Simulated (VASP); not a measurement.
# Sr2HfSnO6 (Fm-3m) in VASP: relaxation of the atoms with PBE

Aim: the relaxation of the atoms of Sr2HfSnO6 with PBE.

All numbers are computed with VASP 6.6.1; they aren't measurements. Logs are shortened: lines on timing, memory, paths and dates and some standing lists are left out, and cuts for length are marked.

**1. The cell of the first run**

It takes space group Fm-3m (No. 225, cubic). The conventional cell has a = 8.494 Å, b = 8.494 Å, c = 8.494 Å, α = 90.00°, β = 90.00°, γ = 90.00°. Sr (site symmetry -43m) has 12 O at 3.00 Å and 4 Hf at 3.68 Å and 4 Sn at 3.68 Å within 4.0 Å. Hf (site symmetry m-3m) has 6 O at 2.13 Å within 2.8 Å. Within 2.8 Å of Sn (site symmetry m-3m) lie 6 O at 2.12 Å. O (site symmetry 4mm) has 1 Sn at 2.12 Å and 1 Hf at 2.13 Å within 2.8 Å.

**2. Relaxation of the atoms, PBE (strain +3.0%)**

Input file INCAR:

```
ALGO = Normal
EDIFF = 1E-6
EDIFFG = -0.01
ENCUT = 520
GGA = PE
IBRION = 2
ISIF = 2
ISMEAR = -1
LASPH = T
LCHARG = F
LREAL = F
LWAVE = F
NELM = 80
NSW = 80
PREC = Accurate
SIGMA = 0.02
```

Input file KPOINTS:

```
k-points
0
Gamma
  4 4 4
```

Input file POSCAR:

```
Sr2HfSnO6
1.0
    0.0000000000      4.2471930623      4.2471930623
    4.2471930623      0.0000000000      4.2471930623
    4.2471930623      4.2471930623      0.0000000000
Sr Hf Sn O
2 1 1 6
Direct
    0.2500000000      0.2500000000      0.2500000000
    0.7500000000      0.7500000000      0.7500000000
    0.0000000000      0.0000000000      0.0000000000
    0.5000000000      0.5000000000      0.5000000000
    0.7494917420      0.2505082580      0.2505082580
    0.2505082580      0.7494917420      0.7494917420
    0.2505082580      0.7494917420      0.2505082580
    0.7494917420      0.2505082580      0.7494917420
    0.2505082580      0.2505082580      0.7494917420
    0.7494917420      0.7494917420      0.2505082580
```

Potentials or basis: VASP PAW PBE potentials, release 64 (Sr_sv, Hf_pv, Sn_d, O).

The run is started by

```sh
$ cat potpaw_PBE.64/Sr_sv/POTCAR potpaw_PBE.64/Hf_pv/POTCAR potpaw_PBE.64/Sn_d/POTCAR potpaw_PBE.64/O/POTCAR > POTCAR
$ mpirun -np 1 vasp_std > vasp.out
```

OUTCAR:

```text
EDIFF = 1E-6
   EDIFFG = -0.01
   ENCUT = 520
   GGA = PE
   IBRION = 2
   ISIF = 2
   ISMEAR = -1
   LASPH = T
   LREAL = F
   NELM = 80
   NSW = 80
   PREC = Accurate

 ion  position               nearest neighbor table
   1  0.250  0.250  0.250-   5 3.00   7 3.00   9 3.00   6 3.00   8 3.00   9 3.00   6 3.00   7 3.00
                            10 3.00   5 3.00   8 3.00  10 3.00   3 3.68   4 3.68   3 3.68   3 3.68
   2  0.750  0.750  0.750-   6 3.00   7 3.00   9 3.00   5 3.00   8 3.00   9 3.00   5 3.00   7 3.00
                            10 3.00   6 3.00   8 3.00  10 3.00   4 3.68   3 3.68   4 3.68   4 3.68
   3  0.000  0.000  0.000-   5 2.13   6 2.13   7 2.13   8 2.13   9 2.13  10 2.13   1 3.68   2 3.68
                             2 3.68   2 3.68   2 3.68   1 3.68   1 3.68   1 3.68
   4  0.500  0.500  0.500-   5 2.12   6 2.12   7 2.12   8 2.12   9 2.12  10 2.12   1 3.68   2 3.68
                             1 3.68   1 3.68   1 3.68   2 3.68   2 3.68   2 3.68
   5  0.749  0.251  0.251-   4 2.12   3 2.13   1 3.00   1 3.00   2 3.00   2 3.00
   6  0.251  0.749  0.749-   4 2.12   3 2.13   2 3.00   1 3.00   1 3.00   2 3.00
   7  0.251  0.749  0.251-   4 2.12   3 2.13   1 3.00   1 3.00   2 3.00   2 3.00
   8  0.749  0.251  0.749-   4 2.12   3 2.13   2 3.00   1 3.00   1 3.00   2 3.00
   9  0.251  0.251  0.749-   4 2.12   3 2.13   1 3.00   1 3.00   2 3.00   2 3.00
  10  0.749  0.749  0.251-   4 2.12   3 2.13   2 3.00   1 3.00   1 3.00   2 3.00

  LATTYP: Found a face centered cubic cell.
 ALAT       =     8.4943861246

  Lattice vectors:

 A1 = (   0.0000000000,   4.2471930623,   4.2471930623)
 A2 = (   4.2471930623,   0.0000000000,   4.2471930623)
 A3 = (   4.2471930623,   4.2471930623,   0.0000000000)

Analysis of symmetry for initial positions (statically):
=====================================================================
 Subroutine PRICEL returns:
 Original cell was already a primitive cell.

 Routine SETGRP: Setting up the symmetry group for a
 face centered cubic supercell.

 Subroutine GETGRP returns: Found 48 space group operations
 (whereof 48 operations were pure point group operations)
 out of a pool of 48 trial point group operations.

The static configuration has the point symmetry O_h .

Analysis of symmetry for dynamics (positions and initial velocities):
=====================================================================
 Subroutine PRICEL returns:
 Original cell was already a primitive cell.

 Routine SETGRP: Setting up the symmetry group for a
 face centered cubic supercell.

 Subroutine GETGRP returns: Found 48 space group operations
 (whereof 48 operations were pure point group operations)
 out of a pool of 48 trial point group operations.

The dynamic configuration has the point symmetry O_h .

 Subroutine INISYM returns: Found 48 space group operations
 (whereof 48 operations are pure point group operations),
 and found     1 'primitive' translations

----------------------------------------------------------------------------------------

                                     Primitive cell

  volume of cell :     153.2272

  direct lattice vectors                    reciprocal lattice vectors
     0.000000000  4.247193062  4.247193062    -0.117724811  0.117724811  0.117724811
     4.247193062  0.000000000  4.247193062     0.117724811 -0.117724811  0.117724811
     4.247193062  4.247193062  0.000000000     0.117724811  0.117724811 -0.117724811

  length of vectors
     6.006438031  6.006438031  6.006438031     0.203905354  0.203905354  0.203905354

  position of ions in fractional coordinates (direct lattice)
     0.250000000  0.250000000  0.250000000
     0.750000000  0.750000000  0.750000000
     0.000000000  0.000000000  0.000000000
     0.500000000  0.500000000  0.500000000
     0.749491742  0.250508258  0.250508258
     0.250508258  0.749491742  0.749491742
     0.250508258  0.749491742  0.250508258
     0.749491742  0.250508258  0.749491742
     0.250508258  0.250508258  0.749491742
     0.749491742  0.749491742  0.250508258

  ion indices of the primitive-cell ions
   primitive index   ion index
                 1           1
                 2           2
                 3           3
                 4           4
                 5           5
                 6           6
                 7           7
                 8           8
                 9           9
                10          10

----------------------------------------------------------------------------------------

 KPOINTS: k-points

Automatic generation of k-mesh.
 Grid dimensions read from file:
 generate k-points for:    4    4    4

 Generating k-lattice:

  Cartesian coordinates                     Fractional coordinates (reciprocal lattice)
    -0.029431203  0.029431203  0.029431203     0.250000000  0.000000000  0.000000000
     0.029431203 -0.029431203  0.029431203     0.000000000  0.250000000  0.000000000
     0.029431203  0.029431203 -0.029431203     0.000000000  0.000000000  0.250000000

  Length of vectors
     0.050976338  0.050976338  0.050976338

  Shift w.r.t. Gamma in fractional coordinates (k-lattice)
     0.000000000  0.000000000  0.000000000

 Subroutine IBZKPT returns following result:
 ===========================================

 Found      8 irreducible k-points:

 Following reciprocal coordinates:
            Coordinates               Weight
  0.000000  0.000000  0.000000      1.000000
  0.250000  0.000000  0.000000      8.000000
  0.500000  0.000000  0.000000      4.000000
  0.250000  0.250000  0.000000      6.000000
  0.500000  0.250000  0.000000     24.000000
 -0.250000  0.250000  0.000000     12.000000
  0.500000  0.500000  0.000000      3.000000
 -0.250000  0.500000  0.250000      6.000000
   k-points           NKPTS =      8   k-points in BZ     NKDIM =      8   number of bands    NBANDS=     48
   number of dos      NEDOS =    301   number of ions     NIONS =     10
   total plane-waves  NPLWV = 110592
   dimension x,y,z NGX =    48 NGY =   48 NGZ =   48
   dimension x,y,z NGXF=    96 NGYF=   96 NGZF=   96
   ions per type =               2   1   1   6
   NGX,Y,Z   is equivalent  to a cutoff of  13.29, 13.29, 13.29 a.u.
   NGXF,Y,Z  is equivalent  to a cutoff of  26.57, 26.57, 26.57 a.u.
 SYSTEM =  unknown system
   PREC   = accura    normal or accurate (medium, high low for compatibility)
   ISTART =      0    job   : 0-new  1-cont  2-samecut
   ICHARG =      2    charge: 1-file 2-atom 10-const
   ISPIN  =      1    spin polarized calculation?
   LNONCOLLINEAR =      F non collinear calculations
   LSORBIT =      F    spin-orbit coupling
   LASPH  =      T    aspherical Exc in radial PAW
   ENCUT  =  520.0 eV  38.22 Ry    6.18 a.u.  11.17 11.17 11.17*2*pi/ulx,y,z
   NELM   =     80;   NELMIN=  2; NELMDL= -5     # of ELM steps
   EDIFF  = 0.1E-05   stopping-criterion for ELM
   LREAL  =      F    real-space projection
   EDIFFG = -.1E-01   stopping-criterion for IOM
   NSW    =     80    number of steps for IOM
   IBRION =      2    ionic relax: 0-MD 1-quasi-New 2-CG
   NFREE  =      1    steps in history (QN), initial steepest desc. (CG)
   ISIF   =      2    stress and relaxation
   ISYM   =      2    0-nonsym 1-usesym 2-fastsym
   POTIM  = 0.5000    time-step for ionic-motion
   TEBEG  =    0.0;   TEEND  =   0.0 temperature during run
   PSTRESS=    0.0 pullay stress
   NELECT =      80.0000    total number of electrons
   NUPDOWN=      -1.0000    fix difference up-down
   EMIN   =  10.00;   EMAX   =-10.00  energy-range for DOS
   EFERMI =   0.00;   METHOD = LEGACY
   ISMEAR =    -1;   SIGMA  =   0.02  broadening in eV -4-tet -1-fermi 0-gaus
   EFERMI_NEDOS =   21; number of points for ismear=-14 and -15
   IALGO  =     38    algorithm
   IMIX   =      4    mixing-type and parameters
     AMIX     =   0.40;   BMIX     =  1.00
     AMIX_MAG =   1.60;   BMIX_MAG =  1.00
  volume/ion in A,a.u.               =      15.32       103.40
  Fermi-wavevector in a.u.,A,eV,Ry     =   1.318235  2.491103 23.643434  1.737743
  Thomas-Fermi vector in A             =   2.448219
   LORBIT       =      0    0 simple, 1 ext, 2 COOP (PROOUT), +10 PAW based schemes
   GGA     = PE    functional components
   LHFCALC =     F    Hartree Fock is set to
   AEXX    =    0.0000 exact exchange contribution
   IVDW    =     0    specifies the selected vdW correction
   LEPSILON=     F    determine dielectric tensor
   LRPA    =     F    only Hartree local field effects (RPA)
 conjugate gradient relaxation of ions
 non-spin polarized calculation
  energy-cutoff  :      520.00
  volume of cell :      153.23
 maximum number of plane-waves:      4156
 NGX is ok and might be reduce to    48
   NGX = 23   NGY = 23   NGZ = 23

--------------------------------------- Ionic step        1  -------------------------------------------

 number of electron      80.0000026 magnetization

 Free energy of the ion-electron system (eV)
  ---------------------------------------------------
  ext. energy  EPLUGINS =         0.00000000
  ---------------------------------------------------
  free energy    TOTEN  =       -74.17379595 eV

  energy without entropy =      -74.17379595  energy(sigma->0) =      -74.17379595

------------------------ aborting loop because EDIFF is reached ----------------------------------------

  FORCE on cell =-STRESS in cart. coord.  units (eV):
  Direction    XX          YY          ZZ          XY          YZ          ZX
  --------------------------------------------------------------------------------------
  -------------------------------------------------------------------------------------
  Total      -10.8362751    -10.8362751    -10.8362751      0.0000000      0.0000000      0.0000000
  in kB     -113.3064411   -113.3064411   -113.3064411      0.0000000      0.0000000      0.0000000
  external PRESSURE =    -113.3064411 kB  Pullay stress =       0.0000000 kB
[... 73 lines left out ...]
  energy  without entropy=      -74.1837556462  energy(sigma->0) =      -74.18375565

--------------------------------------- Ionic step        3  -------------------------------------------

 number of electron      80.0000023 magnetization

 Free energy of the ion-electron system (eV)
  ---------------------------------------------------
  ext. energy  EPLUGINS =         0.00000000
  ---------------------------------------------------
  free energy    TOTEN  =       -74.18546818 eV

  energy without entropy =      -74.18546818  energy(sigma->0) =      -74.18546818

 E-fermi :   3.2410     XC(G=0): -10.2517

 val. band max:        2.6848193187   @ k =   0.0000   0.0000   0.0000
 cond. band min:       5.5071768024   @ k =   0.0000   0.0000   0.0000
 fundamental gap:      2.8223574838
 Fermi energy:         3.2409897050

 k-point     1 :       0.0000    0.0000    0.0000
  band No.  band energies     occupation
      1     -30.9701      2.00000
      2     -30.9532      2.00000
      3     -26.6304      2.00000
      4     -26.6304      2.00000
      5     -26.6304      2.00000
      6     -17.5994      2.00000
[... 434 lines left out ...]
  FREE ENERGIE OF THE ION-ELECTRON SYSTEM (eV)
  ---------------------------------------------------
  free  energy   TOTEN  =       -74.1854681798 eV

  energy  without entropy=      -74.1854681798  energy(sigma->0) =      -74.18546818

 reached required accuracy - stopping structural energy minimisation
```

Wall time 3 min (1 thread of Intel Xeon Platinum 8488C (Sapphire Rapids), shared host); peak memory 0.36 GiB.

Results:

| Item | Value |
| --- | --- |
| Free energy | -74.1855 eV |
| Energy gained by relaxing | 1.2 meV/atom |
| Ionic steps | 3 |
| Pressure after relaxing | -11.2 GPa |
| Band gap on the k mesh | 2.82 eV, direct |

Step by step:
```
step  energy change (eV)  largest force (eV/Å)  pressure (GPa)
   1              0.0000                0.3332          -11.33
   2             -0.0100                0.1281          -11.11
   3             -0.0117                0.0006          -11.19
```

Final structure:
```yaml
crystal:
  lattice:
    - [0.00000, 4.24719, 4.24719]
    - [4.24719, 0.00000, 4.24719]
    - [4.24719, 4.24719, 0.00000]
  atoms:
    - { symbol: Sr, position: [0.25000, 0.25000, 0.25000] }
    - { symbol: Sr, position: [0.75000, 0.75000, 0.75000] }
    - { symbol: Hf, position: [0.00000, 0.00000, 0.00000] }
    - { symbol: Sn, position: [0.50000, 0.50000, 0.50000] }
    - { symbol: O, position: [0.75086, 0.24914, 0.24914] }
    - { symbol: O, position: [0.24914, 0.75086, 0.75086] }
    - { symbol: O, position: [0.24914, 0.75086, 0.24914] }
    - { symbol: O, position: [0.75086, 0.24914, 0.75086] }
    - { symbol: O, position: [0.24914, 0.24914, 0.75086] }
    - { symbol: O, position: [0.75086, 0.75086, 0.24914] }
```

Caveat: the cell differs from its parent crystal (strain +3.0%); spin-orbit coupling is left out, which moves the levels of the heavy elements. A k mesh can miss the band edges.
